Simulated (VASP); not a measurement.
# MoRu (P-6m2) in VASP: notebook

Runs on MoRu. Level: PBEsol. Tasks: single point.

Program: VASP 6.6.1. These are calculated values, not measurements. Logs are shortened: lines on timing, memory, paths and dates and some standing lists are left out, and cuts for length are marked.

**1. The crystal as given**

Symmetry: P-6m2, No. 187, hexagonal system. Conventional cell: a = 2.777 Å, b = 2.777 Å, c = 4.464 Å, α = 90.00°, β = 90.00°, γ = 120.00°. Around Mo (site symmetry -6m2) lie 6 Ru at 2.75 Å and 6 Mo at 2.78 Å. Around Ru (site symmetry -6m2) lie 6 Mo at 2.75 Å and 6 Ru at 2.78 Å.

The cell comes from a database or a generator and needn't be the stable form of this composition.

**2. Single point, PBEsol**

INCAR reads:

```
SYSTEM = MoRu
ALGO = Normal ; EDIFF = 1E-6
ENCUT = 520 ; GGA = PS
ISIF = 2 ; ISMEAR = -1
LASPH = .TRUE. ; LCHARG = .FALSE.
LREAL = .FALSE. ; LWAVE = .FALSE.
NBANDS = 21 ; NELM = 60
PREC = Accurate ; SIGMA = 0.02
```

KPOINTS reads:

```
k-points
0
G
  12 12 7
  0 0 0
```

POSCAR reads:

```
MoRu
1.0
    2.7774148000      0.0000000000      0.0000000000
   -1.3887074000      2.4053117700      0.0000000000
    0.0000000000      0.0000000000      4.4637070000
Mo Ru
1 1
Direct
    0.6666666667      0.3333333333      0.0000000000
    0.3333333333      0.6666666667      0.5000000000
```

Potentials or basis: VASP PAW PBE potentials, release 64 (Mo_sv, Ru_pv).

On the command line:

```console
> cat potpaw_PBE.64/Mo_sv/POTCAR potpaw_PBE.64/Ru_pv/POTCAR > POTCAR
> mpirun -np 1 vasp_std > vasp.out
```

OUTCAR:

```text
SYSTEM = MoRu
   EDIFF = 1E-6
   ENCUT = 520
   GGA = PS
   ISIF = 2
   ISMEAR = -1
   LASPH = .TRUE.
   LREAL = .FALSE.
   NELM = 60
   PREC = Accurate

 ion  position               nearest neighbor table
   1  0.667  0.333  0.000-   2 2.75   2 2.75   2 2.75   2 2.75   2 2.75   2 2.75
   2  0.333  0.667  0.500-   1 2.75   1 2.75   1 2.75   1 2.75   1 2.75   1 2.75

  LATTYP: Found a hexagonal cell.
 ALAT       =     2.7774148000
 C/A-ratio  =     1.6071445288

  Lattice vectors:

 A1 = (   2.7774148000,   0.0000000000,   0.0000000000)
 A2 = (  -1.3887074000,   2.4053117700,   0.0000000000)
 A3 = (   0.0000000000,   0.0000000000,   4.4637070000)

Analysis of symmetry for initial positions (statically):
=====================================================================
 Subroutine PRICEL returns:
 Original cell was already a primitive cell.

 Routine SETGRP: Setting up the symmetry group for a
 hexagonal supercell.

 Subroutine GETGRP returns: Found 12 space group operations
 (whereof 12 operations were pure point group operations)
 out of a pool of 24 trial point group operations.

The static configuration has the point symmetry D_3h.

Analysis of symmetry for dynamics (positions and initial velocities):
=====================================================================
 Subroutine PRICEL returns:
 Original cell was already a primitive cell.

 Routine SETGRP: Setting up the symmetry group for a
 hexagonal supercell.

 Subroutine GETGRP returns: Found 12 space group operations
 (whereof 12 operations were pure point group operations)
 out of a pool of 24 trial point group operations.

The dynamic configuration has the point symmetry D_3h.

 Subroutine INISYM returns: Found 12 space group operations
 (whereof 12 operations are pure point group operations),
 and found     1 'primitive' translations

----------------------------------------------------------------------------------------

                                     Primitive cell

  volume of cell :      29.8200

  direct lattice vectors                    reciprocal lattice vectors
     2.777414800  0.000000000  0.000000000     0.360047048  0.207873260  0.000000000
    -1.388707400  2.405311770  0.000000000     0.000000000  0.415746521  0.000000000
     0.000000000  0.000000000  4.463707000     0.000000000  0.000000000  0.224029041

  length of vectors
     2.777414800  2.777414797  4.463707000     0.415746520  0.415746521  0.224029041

  position of ions in fractional coordinates (direct lattice)
     0.666666667  0.333333333  0.000000000
     0.333333333  0.666666667  0.500000000

  ion indices of the primitive-cell ions
   primitive index   ion index
                 1           1
                 2           2

----------------------------------------------------------------------------------------

 KPOINTS: k-points

Automatic generation of k-mesh.
 Grid dimensions read from file:
 generate k-points for:   12   12    7

 Generating k-lattice:

  Cartesian coordinates                     Fractional coordinates (reciprocal lattice)
     0.030003921  0.017322772  0.000000000     0.083333333  0.000000000  0.000000000
     0.000000000  0.034645543  0.000000000     0.000000000  0.083333333  0.000000000
     0.000000000  0.000000000  0.032004149     0.000000000  0.000000000  0.142857143

  Length of vectors
     0.034645543  0.034645543  0.032004149

  Shift w.r.t. Gamma in fractional coordinates (k-lattice)
     0.000000000  0.000000000  0.000000000

 Subroutine IBZKPT returns following result:
 ===========================================

 Found     76 irreducible k-points:

 Following reciprocal coordinates:
            Coordinates               Weight
  0.000000  0.000000  0.000000      1.000000
  0.083333  0.000000  0.000000      6.000000
  0.166667  0.000000  0.000000      6.000000
  0.250000  0.000000  0.000000      6.000000
  0.333333 -0.000000  0.000000      6.000000
  0.416667  0.000000  0.000000      6.000000
[... 16 lines left out ...]
  0.250000  0.000000  0.142857     12.000000
  0.333333 -0.000000  0.142857     12.000000
 [... further k-points ...]
   k-points           NKPTS =     76   k-points in BZ     NKDIM =     76   number of bands    NBANDS=     21
   number of dos      NEDOS =    301   number of ions     NIONS =      2
   total plane-waves  NPLWV =  20736
   dimension x,y,z NGX =    24 NGY =   24 NGZ =   36
   dimension x,y,z NGXF=    48 NGYF=   48 NGZF=   72
   ions per type =               1   1
   NGX,Y,Z   is equivalent  to a cutoff of  14.37, 14.37, 13.41 a.u.
   NGXF,Y,Z  is equivalent  to a cutoff of  28.73, 28.73, 26.82 a.u.
 SYSTEM =  MoRu
   PREC   = accura    normal or accurate (medium, high low for compatibility)
   ISTART =      0    job   : 0-new  1-cont  2-samecut
   ICHARG =      2    charge: 1-file 2-atom 10-const
   ISPIN  =      1    spin polarized calculation?
   LNONCOLLINEAR =      F non collinear calculations
[... 77 lines left out ...]
      4     -30.3417      2.00000
      5     -22.9362      2.00000
      6     -22.3354      2.00000
[... 13 lines left out ...]
     20      22.4389      0.00000
     21      22.7191      0.00000

 k-point     3 :       0.1667    0.0000    0.0000
  band No.  band energies     occupation
      1     -48.7724      2.00000
      2     -30.5814      2.00000
      3     -30.4791      2.00000
      4     -30.3674      2.00000
      5     -22.9132      2.00000
      6     -22.5604      2.00000
[... 13 lines left out ...]
     20      22.2982      0.00000
     21      22.7155      0.00000

 k-point     4 :       0.2500    0.0000    0.0000
  band No.  band energies     occupation
      1     -48.7262      2.00000
      2     -30.6236      2.00000
      3     -30.5535      2.00000
      4     -30.4023      2.00000
      5     -22.8815      2.00000
      6     -22.8595      2.00000
[... 13 lines left out ...]
     20      22.0564      0.00000
     21      22.7123      0.00000

 k-point     5 :       0.3333   -0.0000    0.0000
  band No.  band energies     occupation
      1     -48.6794      2.00000
      2     -30.7659      2.00000
      3     -30.5255      2.00000
      4     -30.4370      2.00000
      5     -23.1499      2.00000
      6     -22.8495      2.00000
[... 13 lines left out ...]
     20      21.7847      0.00000
     21      22.7057      0.00000

 k-point     6 :       0.4167    0.0000    0.0000
  band No.  band energies     occupation
      1     -48.6449      2.00000
      2     -30.8687      2.00000
      3     -30.5050      2.00000
      4     -30.4623      2.00000
      5     -23.3573      2.00000
      6     -22.8258      2.00000
[... 13 lines left out ...]
     20      22.5617      0.00000
     21      22.7498      0.00000

 k-point     7 :       0.5000    0.0000    0.0000
  band No.  band energies     occupation
      1     -48.6322      2.00000
      2     -30.9061      2.00000
      3     -30.4975      2.00000
      4     -30.4715      2.00000
      5     -23.4322      2.00000
      6     -22.8170      2.00000
[... 13 lines left out ...]
     20      22.6757      0.00000
     21      22.8661      0.00000
[... 291 lines left out ...]
      1     -48.8186      2.00000
      2     -30.6025      2.00000
      3     -30.3322      2.00000
      4     -30.3322      2.00000
      5     -22.9582      2.00000
      6     -22.2519      2.00000
[... 13 lines left out ...]
     20      22.7060      0.00000
     21      23.2984      0.00000

 k-point    21 :       0.0833    0.0000    0.1429
  band No.  band energies     occupation
      1     -48.8064      2.00000
      2     -30.5955      2.00000
      3     -30.3719      2.00000
      4     -30.3416      2.00000
      5     -22.9487      2.00000
      6     -22.3353      2.00000
[... 13 lines left out ...]
     20      22.7061      0.00000
     21      23.2985      0.00000

 k-point    22 :       0.1667    0.0000    0.1429
  band No.  band energies     occupation
      1     -48.7727      2.00000
      2     -30.5767      2.00000
      3     -30.4794      2.00000
      4     -30.3672      2.00000
      5     -22.9229      2.00000
      6     -22.5594      2.00000
[... 13 lines left out ...]
     20      22.7060      0.00000
     21      23.2610      0.00000

 k-point    23 :       0.2500    0.0000    0.1429
  band No.  band energies     occupation
      1     -48.7263      2.00000
      2     -30.6248      2.00000
      3     -30.5503      2.00000
      4     -30.4021      2.00000
      5     -22.8899      2.00000
      6     -22.8546      2.00000
[... 13 lines left out ...]
     20      22.7055      0.00000
     21      23.2261      0.00000

 k-point    24 :       0.3333   -0.0000    0.1429
  band No.  band energies     occupation
      1     -48.6795      2.00000
      2     -30.7673      2.00000
      3     -30.5246      2.00000
      4     -30.4368      2.00000
      5     -23.1472      2.00000
      6     -22.8506      2.00000
[... 13 lines left out ...]
     20      22.6999      0.00000
     21      23.1238      0.00000

 [... further k-points ...]

------------------------ aborting loop because EDIFF is reached ----------------------------------------

  FORCE on cell =-STRESS in cart. coord.  units (eV):
  Direction    XX          YY          ZZ          XY          YZ          ZX
  --------------------------------------------------------------------------------------
  -------------------------------------------------------------------------------------
  Total       -2.1701716     -2.1701716     -2.0468028      0.0000000      0.0000000      0.0000000
  in kB     -116.5995444   -116.5995441   -109.9711561      0.0000000      0.0000000      0.0000000
  external PRESSURE =    -114.3900816 kB  Pullay stress =       0.0000000 kB

 VOLUME and BASIS-vectors are now :
 -----------------------------------------------------------------------------
  energy-cutoff  :      520.00
  volume of cell :       29.82
      direct lattice vectors                 reciprocal lattice vectors
     2.777414800  0.000000000  0.000000000     0.360047048  0.207873260  0.000000000
    -1.388707400  2.405311770  0.000000000     0.000000000  0.415746521  0.000000000
     0.000000000  0.000000000  4.463707000     0.000000000  0.000000000  0.224029041

 POSITION                                       TOTAL-FORCE (eV/Angst)
 -----------------------------------------------------------------------------------
      1.38871      0.80177      0.00000         0.000000      0.000000      0.000000
     -0.00000      1.60354      2.23185        -0.000000      0.000000      0.000000
 -----------------------------------------------------------------------------------
    total drift:                               -0.000000      0.000000      0.000000

  FREE ENERGIE OF THE ION-ELECTRON SYSTEM (eV)
  ---------------------------------------------------
  free  energy   TOTEN  =       -21.7735700123 eV

  energy  without entropy=      -21.7701610680  energy(sigma->0) =      -21.77186554
```

Run time: 79 s. Hardware: 1 thread of AMD EPYC 7R13, shared host; peak memory 0.16 GiB.

Results:

```
Free energy            : -21.7736 eV
Pressure               : -11.4 GPa
Band gap on the k mesh : none (metal or under the smearing width)
```

Levels at points of the mesh, in eV from the Fermi level:
| k point | band 11 | band 12 | band 13 | band 14 | band 15 | band 16 | band 17 | band 18 |
| --- | --- | --- | --- | --- | --- | --- | --- | --- |
| (0.00, 0.00, 0.00) | -1.85 | -1.41 | -0.39 | -0.39 | -0.34 | -0.34 | 1.55 | 2.87 |
| (0.50, 0.00, 0.00) | -1.88 | -1.08 | -1.02 | -0.42 | 1.71 | 3.37 | 4.46 | 4.85 |

Caveat: the PAW data sets were made with another functional, which shifts forces and pressure a little.

**3. Single point, PBEsol**

This run uses another cell than the first one, of 15.21 Å³/atom, 1.020 times its volume.

INCAR reads:

```
SYSTEM = MoRu
  PREC = Accurate
  ENCUT = 520
  EDIFF = 1E-6
  ISMEAR = -1
  SIGMA = 0.02
  LREAL = .False.
  LASPH = .True.
  NELM = 80
  ALGO = Normal
  ISIF = 2
  LWAVE = .False.
  LCHARG = .False.
  GGA = PS
  NBANDS = 21
```

KPOINTS reads:

```
Automatic mesh
0
Gamma
  12 12 7
  0 0 0
```

POSCAR reads:

```
MoRu
1.0
    2.7958088115      0.0000000000      0.0000000000
   -1.3979044058      2.4212414513      0.0000000000
    0.0000000000      0.0000000000      4.4932688350
Mo Ru
1 1
Direct
    0.6666666667      0.3333333333      0.0000000000
    0.3333333333      0.6666666667      0.5000000000
```

Potentials or basis: VASP PAW PBE potentials, release 64 (Mo_sv, Ru_pv).

On the command line:

```console
> cat potpaw_PBE.64/Mo_sv/POTCAR potpaw_PBE.64/Ru_pv/POTCAR > POTCAR
> mpirun -np 1 vasp_std > vasp.out
```

Run time: 71 s. Hardware: 1 thread of AMD EPYC 7R13, shared host; peak memory 0.16 GiB.

It converged, with:

| Property | Result |
| --- | --- |
| Free energy | -21.7224 eV |
| Pressure | -16.2 GPa |
| Band gap on the k mesh | none (metal or under the smearing width) |

Stress tensor (GPa, compression positive):
```
-16.34   0.00   0.00
  0.00 -16.34   0.00
  0.00   0.00 -15.87
```

Levels at points of the mesh, in eV from the Fermi level:
```tsv
k point	band 12	band 13	band 14	band 15	band 16	band 17
(0.00, 0.00, 0.00)	-1.36	-0.37	-0.37	-0.32	-0.32	1.51
(0.50, 0.00, 0.00)	-1.05	-1.02	-0.41	1.65	3.28	4.34
```

Caveat: so large a pressure means that the cell lies far from this level's equilibrium, or that cutoff or potentials fall short; the potentials were made for another functional, which shifts forces and pressure.

**4. Single point, PBEsol**

This run uses another cell than the first one, of 15.51 Å³/atom, 1.040 times its volume.

INCAR reads:

```
ALGO = Normal
EDIFF = 1E-6
ENCUT = 520
GGA = PS
ISIF = 2
ISMEAR = -1
LASPH = T
LCHARG = F
LREAL = F
LWAVE = F
NBANDS = 21
NELM = 80
PREC = Accurate
SIGMA = 0.02
```

KPOINTS reads:

```
k-points
0
Gamma
  12 12 7
```

POSCAR reads:

```
MoRu
1.0
    2.8139639229      0.0000000000      0.0000000000
   -1.4069819615      2.4369642389      0.0000000000
    0.0000000000      0.0000000000      4.5224467229
Mo Ru
1 1
Direct
    0.6666666667      0.3333333333      0.0000000000
    0.3333333333      0.6666666667      0.5000000000
```

On the command line:

```console
> cat potpaw_PBE.64/Mo_sv/POTCAR potpaw_PBE.64/Ru_pv/POTCAR > POTCAR
> mpirun -np 1 vasp_std > vasp.out
```

It took 65 s on 1 thread of AMD EPYC 7R13, shared host; peak memory 0.16 GiB.

It converged, with:

```
Free energy            : -21.6545 eV
Pressure               : -20.4 GPa
Band gap on the k mesh : none (metal or under the smearing width)
```

Stress tensor (GPa, compression positive):
```
-20.50   0.00   0.00
  0.00 -20.50   0.00
  0.00   0.00 -20.23
```

Levels at points of the mesh, in eV from the Fermi level:
| k point | band 12 | band 13 | band 14 | band 15 | band 16 | band 17 |
| --- | --- | --- | --- | --- | --- | --- |
| (0.00, 0.00, 0.00) | -1.32 | -0.36 | -0.36 | -0.30 | -0.30 | 1.46 |
| (0.50, 0.00, 0.00) | -1.03 | -1.01 | -0.40 | 1.60 | 3.18 | 4.22 |

Caveat: so large a pressure means that the cell lies far from this level's equilibrium, or that cutoff or potentials fall short; the potentials were made for another functional, which shifts forces and pressure.

**5. Single point, PBEsol**

This run uses another cell than the first one, of 15.80 Å³/atom, 1.060 times its volume.

INCAR reads:

```
ALGO     = Normal         # electronic algorithm
EDIFF    = 1E-6           # SCF threshold, eV
ENCUT    = 520            # plane-wave cutoff, eV
GGA      = PS             # functional
ISIF     = 2              # what is computed and relaxed
ISMEAR   = -1             # smearing method
LASPH    = T              # aspherical terms in the spheres
LCHARG   = F              # write CHGCAR
LREAL    = F              # projectors in reciprocal space
LWAVE    = F              # write WAVECAR
NBANDS   = 21             # bands
NELM     = 80             # most SCF steps
PREC     = Accurate       # precision mode
SIGMA    = 0.02           # smearing width, eV
```

KPOINTS is that of step 4.

POSCAR reads:

```
MoRu
1.0
    2.8318877433      0.0000000000      0.0000000000
   -1.4159438716      2.4524867226      0.0000000000
    0.0000000000      0.0000000000      4.5512528927
Mo Ru
1 1
Direct
    0.6666666667      0.3333333333      0.0000000000
    0.3333333333      0.6666666667      0.5000000000
```

On the command line:

```console
> cat potpaw_PBE.64/Mo_sv/POTCAR potpaw_PBE.64/Ru_pv/POTCAR > POTCAR
> mpirun -np 1 vasp_std > vasp.out
```

Run time: 64 s. Hardware: 1 thread of AMD EPYC 7R13, shared host; peak memory 0.16 GiB.

The run converged. Its results:

```yaml
Free_energy: -21.5718 eV
Pressure: -24.2 GPa
Band_gap_on_the_k_mesh: none (metal or under the smearing width)
```

Stress tensor (GPa, compression positive):
```
-24.20   0.00   0.00
  0.00 -24.20   0.00
  0.00   0.00 -24.11
```

Levels at points of the mesh, in eV from the Fermi level:
```csv
k point,band 10,band 11,band 12,band 13,band 14,band 15,band 16,band 17,band 18,band 19
"(0.00, 0.00, 0.00)",-1.69,-1.69,-1.28,-0.35,-0.35,-0.29,-0.29,1.42,2.66,2.66
"(0.50, 0.00, 0.00)",-4.15,-1.71,-1.00,-1.00,-0.39,1.54,3.10,4.11,4.46,6.65
```

Caveat: so large a pressure means that the cell lies far from this level's equilibrium, or that cutoff or potentials fall short; the potentials were made for another functional, which shifts forces and pressure.

**6. Overview**

```tsv
cell	gap on the mesh (eV)	pressure (GPa)
P-6m2, 14.91 Å³/atom	none	-11.4
P-6m2, 15.21 Å³/atom	none	-16.2
P-6m2, 15.51 Å³/atom	none	-20.4
P-6m2, 15.8 Å³/atom	none	-24.2
```

Alike in all rows: task single point; level PBEsol; potentials or basis VASP PAW PBE potentials, release 64 (Mo_sv, Ru_pv); no spin polarisation; k mesh 12 × 12 × 7; cutoff (eV) 520; smearing fermi-dirac 0.02 eV.

Every run on the cell as given and a fine mesh finds a metal.

Caveats: so large a pressure means that the cell lies far from this level's equilibrium, or that cutoff or potentials fall short (some runs); the potentials were made for another functional, which shifts forces and pressure (some runs); the PAW data sets were made with another functional, which shifts forces and pressure a little (some runs).

Absolute energies hang on the potentials; compare differences alone.
